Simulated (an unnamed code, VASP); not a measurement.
# Cross-check of Fe2CoO4 between VASP and the unnamed code

One calculation is typed for both programs; each brings its own data sets. How far apart do they land? The two relaxations start from unlike cells of this crystal (the structure described is the unnamed code's start), so only their ends are compared.

Method: plane waves, with VASP 6.6.1 beside it; LDA, in the unnamed code.

## Step 1: Starting point

The structure is cubic, space group Fd-3m (No. 227). The conventional cell has a = 8.446 Å, b = 8.446 Å, c = 8.446 Å, α = 90.00°, β = 90.00°, γ = 90.00°. Nearest to Fe lie 6 O at 2.04 Å. Nearest to Co lie 4 O at 1.96 Å. Nearest to O lie 1 Co at 1.96 Å and 3 Fe at 2.04 Å. Farther neighbours and most contacts between anions are not listed.

## Step 2: unnamed code: relaxation of cell and atoms, LDA

The unnamed code runs on its default PAW (the set named soft_2) files.

The relaxed volume is the usual yardstick between codes: in a stiff, nearly cubic crystal its relative difference is about their pressure difference at one cell divided by the bulk modulus.

The input, input.yaml:

```yaml
crystal:
  lattice:
    - [0.0, 4.22318801, 4.22318801]
    - [4.22318801, 0.0, 4.22318801]
    - [4.22318801, 4.22318801, 0.0]
  atoms:
    - { symbol: Fe, position: [0.625, 0.625, 0.125], spin: 4.0 }
    - { symbol: Fe, position: [0.625, 0.125, 0.625], spin: 4.0 }
    - { symbol: Fe, position: [0.125, 0.625, 0.625], spin: 4.0 }
    - { symbol: Fe, position: [0.625, 0.625, 0.625], spin: 4.0 }
    - { symbol: Co, position: [0.25, 0.25, 0.25], spin: 3.0 }
    - { symbol: Co, position: [0.0, 0.0, 0.0], spin: 3.0 }
    - { symbol: O, position: [0.8657776, 0.8657776, 0.4026672] }
    - { symbol: O, position: [0.8657776, 0.4026672, 0.8657776] }
    - { symbol: O, position: [0.4026672, 0.8657776, 0.8657776] }
    - { symbol: O, position: [0.8657776, 0.8657776, 0.8657776] }
    - { symbol: O, position: [0.3842224, 0.3842224, 0.8473328] }
    - { symbol: O, position: [0.3842224, 0.8473328, 0.3842224] }
    - { symbol: O, position: [0.8473328, 0.3842224, 0.3842224] }
    - { symbol: O, position: [0.3842224, 0.3842224, 0.3842224] }
kpoints:
  mp_grid: { grid: [6, 6, 6] }
hamiltonian:
  xc: lda
scf:
  occupations: { method: gaussian, width: 0.02 }
output:
  forces: true
  stress: true
  eigenvalues: true
  populations: true
magnetization:
  spin_polarized: true
relax:
  adjacent_minimum: "off"
  f_tol: 0.005
  max_steps: 60
  cell: { stress_tol: 0.03 }
```

Started as:

```console
> dft run input.yaml --threads 4 --pin off --max-ram 16384MiB --backend cpu --events-out ev --progress --plain --runs-dir out
```

Numbers of over 12 decimals in the logs are rounded to 6 here.

The program printed:

```text
Engine: dft, aarch64-unknown-linux-gnu
Pseudopotentials: kind: paw
Pseudopotential: Fe, paw, valence charge 16, recommended cutoff 420 eV (normal), Fe.paw
Pseudopotential: Co, paw, valence charge 17, recommended cutoff 420 eV (normal), Co.paw
Pseudopotential: O, paw, valence charge 6, recommended cutoff 420 eV (normal), O.paw
Functional definition: SPW92
  exchange = slater_x
  correlation = pw_c
Crystal: 14 atoms, lattice volume = 150.644 Å³
Basis set: ecut = 420 eV, 2891 PW (Γ)
Bands: 101, of which v1, the nominal top of the filled ones, is band 73 counted from 1 (72 counted from 0)
Symmetry: 48 space group operations
Space group: Fd-3m (ITA 227), of the structure as read, at distance tolerance 5.3e-5 Å
Magnetic group: BNS 227.128 (UNI 1630), of the structure as read, at distance tolerance 5.3e-5 Å
k-points: 16 of 216
Non-local potential: Fe, projectors of the file, l = 0: 3, l = 1: 2, l = 2: 3, l = 3: 1
Non-local potential: Co, projectors of the file, l = 0: 3, l = 1: 2, l = 2: 3, l = 3: 1
Non-local potential: O, projectors of the file, l = 0: 2, l = 1: 2, l = 2: 1
PAW form: soft (Blöchl's): semilocal exchange-correlation on the pseudo side does not see the compensation charge
PAW frozen core: Fe, regenerated for the run's functional, and the local potential with it (the file was generated under x = pbe(κ = 0.804, μ = 0.219515), c = pbe(β = 0.066725))
PAW frozen core: Co, regenerated for the run's functional, and the local potential with it (the file was generated under x = pbe(κ = 0.804, μ = 0.219515), c = pbe(β = 0.066725))
PAW frozen core: O, regenerated for the run's functional, and the local potential with it (the file was generated under x = pbe(κ = 0.804, μ = 0.219515), c = pbe(β = 0.066725))
PAW one-centre angular grid: Fe, 590 points (default); XC on 64 Gauss nodes
PAW one-centre angular grid: Co, 590 points (default); XC on 64 Gauss nodes
PAW one-centre angular grid: O, 110 points (default); XC on 64 Gauss nodes
Initial density: superposition of atomic densities (chi_scale 0.1, normalization cell, long waves kept (reshape's long-wave potential 0.00 eV rms))
Starting moments: Σ|m| = 22 μB on 6 of 14 sites
Initial wavefunctions: pseudopotential atomic-orbital guess
Functional: x = slater, c = lda
SCF iter   1: F=—  HF=-32237.528947 eV  |F-HF|=—  |Δ(HF+E_count)|=         —  Δρ=8.05e-2 (↑5.33e-2 ↓8.05e-2)  dr2=1.88e1  dr2_m=8.84e-1  M=20.704 μB ∫|m|=20.704 μB  β_m=0.30  ethr=3.10e-3  ⟨swp⟩=5.8  Hψ=10864  notcnv=0  defer=9
Mixer restart at iter 1: flushing history
preconditioner: auto → Kerker (q_TF=auto, 2.714 Å⁻¹)  [metal: Δε(μ)=0.006 eV  Ē_g=11.597 eV  σ=0.020 eV  W_gap=0.17  n_scr=58 (ndim 8)  ℏωp=29.9 eV  f_vac=0.000  D(μ)=19.60/eV (n_scr^D=282)]
spin=Collinear: Kerker preconditioning applied to the charge; magnetization (m = ρ↑ − ρ↓) channel mixes plain (no charge-response kernel on spin).
SCF iter   2: F=—  HF=-32238.502521 eV  |F-HF|=—  |Δ(HF+E_count)|=   9.74e-1  Δρ=3.81e-2 (↑2.25e-2 ↓3.81e-2)  dr2=3.55e0  dr2_m=4.41e-1  M=21.205 μB ∫|m|=21.206 μB  β_m=0.38  ethr=3.10e-3  ⟨swp⟩=3.0  Hψ=7157  notcnv=0  defer=433
SCF iter   3: F=—  HF=-32239.166499 eV  |F-HF|=—  |Δ(HF+E_count)|=   6.64e-1  Δρ=2.26e-2 (↑1.39e-2 ↓2.26e-2)  dr2=1.12e0  dr2_m=2.08e-1  M=20.922 μB ∫|m|=20.923 μB  β_m=0.62  ethr=2.43e-3  ⟨swp⟩=2.6  Hψ=4769  notcnv=0  defer=412
SCF iter   4: F=—  HF=-32239.434031 eV  |F-HF|=—  |Δ(HF+E_count)|=   2.68e-1  Δρ=1.37e-2 (↑1.37e-2 ↓1.15e-2)  dr2=3.53e-1  dr2_m=1.18e-1  M=20.100 μB ∫|m|=20.105 μB  β_m=0.78  ethr=7.68e-4  ⟨swp⟩=2.8  Hψ=5112  notcnv=0  defer=411
SCF iter   5: F=—  HF=-32239.487588 eV  |F-HF|=—  |Δ(HF+E_count)|=   5.36e-2  Δρ=1.27e-2 (↑1.27e-2 ↓8.75e-3)  dr2=1.42e-1  dr2_m=1.08e-1  M=19.493 μB ∫|m|=19.500 μB  β_m=0.89  ethr=2.42e-4  ⟨swp⟩=2.8  Hψ=6849  notcnv=0  defer=437
SCF iter   6: F=—  HF=-32241.031908 eV  |F-HF|=—  |Δ(HF+E_count)|=         —  Δρ=9.52e-2 (↑9.52e-2 ↓8.69e-2)  dr2=3.86e-1  dr2_m=1.10e1  M=12.515 μB ∫|m|=12.647 μB  β_m=1.00  ethr=9.72e-5  ⟨swp⟩=2.5  Hψ=5591  notcnv=0  defer=437
Mixer restart at iter 6: flushing history
SCF iter   7: F=—  HF=-32240.169724 eV  |F-HF|=—  |Δ(HF+E_count)|=   8.62e-1  Δρ=4.90e-2 (↑2.96e-2 ↓4.90e-2)  dr2=9.23e-1  dr2_m=2.04e0  M=10.333 μB ∫|m|=10.432 μB  β_m=0.89  ethr=3.42e-5  ⟨swp⟩=3.2  Hψ=6885  notcnv=0  defer=439
SCF iter   8: F=—  HF=-32240.157756 eV  |F-HF|=—  |Δ(HF+E_count)|=   1.20e-2  Δρ=2.43e-2 (↑2.43e-2 ↓9.06e-3)  dr2=5.34e-1  dr2_m=2.18e-1  M=10.014 μB ∫|m|=10.090 μB  β_m=0.94  ethr=3.42e-5  ⟨swp⟩=3.8  Hψ=7258  notcnv=0  defer=470
SCF iter   9: F=—  HF=-32240.290066 eV  |F-HF|=—  |Δ(HF+E_count)|=   1.32e-1  Δρ=3.07e-2 (↑1.28e-2 ↓3.07e-2)  dr2=2.15e0  dr2_m=1.26e-1  M=10.000 μB ∫|m|=10.064 μB  β_m=0.74  ethr=3.42e-5  ⟨swp⟩=4.8  Hψ=8127  notcnv=0  defer=470  recentre
[...]
SCF converged after 19 iterations
Magnetization: 10.0000 μB (78.0000 up, 68.0000 down)
Absolute magnetization: 10.0378 μB (∫|ρ↑−ρ↓|, with the PAW one-centre terms)
Spin contamination: 0.0630 ħ² per cell (⟨S²⟩ above its minimum at these occupations)
Per-site moments (μB) at R_I (Å): [(1.079047, 0.783041), (1.079047, 0.783041), (1.079047, 0.783041), (1.079047, 0.783041), (1.906770, 0.766315), (1.906770, 0.766315), (0.097366, 0.766315), (0.097366, 0.766315), (0.097366, 0.766315), (0.097366, 0.766315), (0.097366, 0.766315), (0.097366, 0.766315), (0.097366, 0.766315), (0.097366, 0.766315)]
Free energy (F): -32243.626435 eV
Harris-Foulkes:  -32243.626435 eV  (|F-HF|=2.91e-11)
Internal energy: -32243.624251 eV  (E = F + TS)
E sigma→0 (E₀):  -32243.625343 eV
Entropy (-TS):   -0.002184 eV (-0.156 meV/atom)
Fermi energy:    14.107986 eV
--- Per-component energies (eV) ---
  E_band       = -1658.880328
  E_kinetic    = 3697.626919
  E_local      = -18790.219384  (includes V_loc(G=0)·N_el)
  E_nonlocal   = 2225.468795
  E_hartree    = 7707.392041
  E_xc         = -1358.643849
  E_vxc        = -1754.851624  (∫ρ·V_xc dr)
  E_paw        = -9298.538775  (= ΣΔE_a)
  E_vpaw       = -2451.712188  (= ΣTr[D̂ρ^β])
  E_aug_tail   = 0.023045  (compensation charges beyond the density's cutoff)
  E_ewald      = -16429.951059
  E_core_change = 3.218016  (= ΣΔE_core)
  E_smearing   = -0.002184  (= −TS)
  E_closure    = -0.000000  (closes the sum)
  Σ components = -32243.626435   (vs F -32243.626435, Δ=0.00e0)
--- Forces (eV/Å), atoms counted from 1 ---
  atom   1  Fe     0.00000000    -0.00000000     0.00000000
  atom   2  Fe     0.00000000     0.00000000     0.00000000
  atom   3  Fe     0.00000000    -0.00000000    -0.00000000
  atom   4  Fe     0.00000000    -0.00000000     0.00000000
  atom   5  Co    -0.00000000    -0.00000000     0.00000000
  atom   6  Co    -0.00000000     0.00000000    -0.00000000
  atom   7  O      0.00013294     0.00013294    -0.00013294
  atom   8  O      0.00013294    -0.00013294     0.00013294
  atom   9  O     -0.00013294     0.00013294     0.00013294
  atom  10  O     -0.00013294    -0.00013294    -0.00013294
  atom  11  O     -0.00013294    -0.00013294     0.00013294
  atom  12  O     -0.00013294     0.00013294    -0.00013294
  atom  13  O      0.00013294    -0.00013294    -0.00013294
  atom  14  O      0.00013294     0.00013294     0.00013294
  max |Σ_I F_I| component: 1.49e-17 eV/Å
--- Stress (GPa, compression-positive) ---
       -0.002089       0.000000       0.000000
        0.000000      -0.002089      -0.000000
        0.000000       0.000000      -0.002089
  P = ⅓ Tr σ = -0.0021 GPa (-0.021 kbar)
--- Band table (eV; the first three rows and the last of 32) ---
  k-point 0 ↑: bands = [... 69 lower, 12.8242, 12.8242, 12.8242, 13.1479, 13.1479, 13.1479, 13.4996, 13.4996, ... 24 higher]
  k-point 1 ↑: bands = [... 69 lower, 12.8238, 12.8818, 12.8818, 13.1201, 13.1201, 13.1536, 13.5067, 13.5067, ... 24 higher]
  k-point 2 ↑: bands = [... 69 lower, 12.9340, 13.0160, 13.0160, 13.0990, 13.0990, 13.1943, 13.4907, 13.4907, ... 24 higher]
  k-point 15 ↓: bands = [... 69 lower, 14.1330, 14.2408, 14.2408, 14.7023, 14.7023, 14.8393, 14.8393, 15.0384, ... 24 higher]
--- Relaxed structure (12 steps of the walk, 12 accepted, 2 SCFs on fresh bases) ---
  F+E_penalty+E_count = -32243.62643455 eV   max|allowed force component| = 1.329e-4 eV/Å   (the final SCF, on the basis selected at the relaxed cell)
  cell:  # Å, volume = 123.8434 Å³
    - [0, 3.956224, 3.956224]
    - [3.956224, 0, 3.956224]
    - [3.956224, 3.956224, 0]
  atoms:
    - { symbol: Fe, position: [0.625, 0.625, 0.125] }
    - { symbol: Fe, position: [0.625, 0.125, 0.625] }
    - { symbol: Fe, position: [0.125, 0.625, 0.625] }
    - { symbol: Fe, position: [0.625, 0.625, 0.625] }
    - { symbol: Co, position: [0.25, 0.25, 0.25] }
    - { symbol: Co, position: [-1.2286172941342538e-19, 0, 2.475572159822723e-19] }
    - { symbol: O, position: [0.864446, 0.864446, 0.406662] }
    - { symbol: O, position: [0.864446, 0.406662, 0.864446] }
    - { symbol: O, position: [0.406662, 0.864446, 0.864446] }
    - { symbol: O, position: [0.864446, 0.864446, 0.864446] }
    - { symbol: O, position: [0.385554, 0.385554, 0.843338] }
    - { symbol: O, position: [0.385554, 0.843338, 0.385554] }
    - { symbol: O, position: [0.843338, 0.385554, 0.385554] }
    - { symbol: O, position: [0.385554, 0.385554, 0.385554] }
--- Löwdin populations: 14 sites ---
  site symbol       q [e]    m [muB]
     0     Fe     15.0739     1.1527
     1     Fe     15.0739     1.1527
     2     Fe     15.0739     1.1527
     3     Fe     15.0739     1.1527
     4     Co     15.9615     2.0666
     5     Co     15.9615     2.0666
     6      O      6.6409     0.1478
     7      O      6.6409     0.1478
     8      O      6.6409     0.1478
     9      O      6.6409     0.1478
    10      O      6.6409     0.1478
    11      O      6.6409     0.1478
    12      O      6.6409     0.1478
    13      O      6.6409     0.1478
  spilling = 0.004484 (of n_electrons = 146.000000)
```

Run time: 3.7 min. Hardware: 4 threads of Arm Neoverse V2, shared host; peak memory 1 GiB.

The column dr2 measures how far the density is from self-consistency, as an energy; F and HF (Harris–Foulkes) agree once it is small.

(Continued in part 2 of 2.)

[Lines on the potential files, build, host, timing and source positions are cut from VASP's logs without a mark.]

[Logs are printed without paths, hosts, clocks, repeated set-up lines and the standing remarks that a program may print on its own settings, such as how far it seeks lower states.]

[Hosts, paths, dates, database ids (printed as entryN), source tags and the programs' standing remarks are cut or masked in the printed files.]

[VASP runs that did not converge can be left out without a line of their own.]
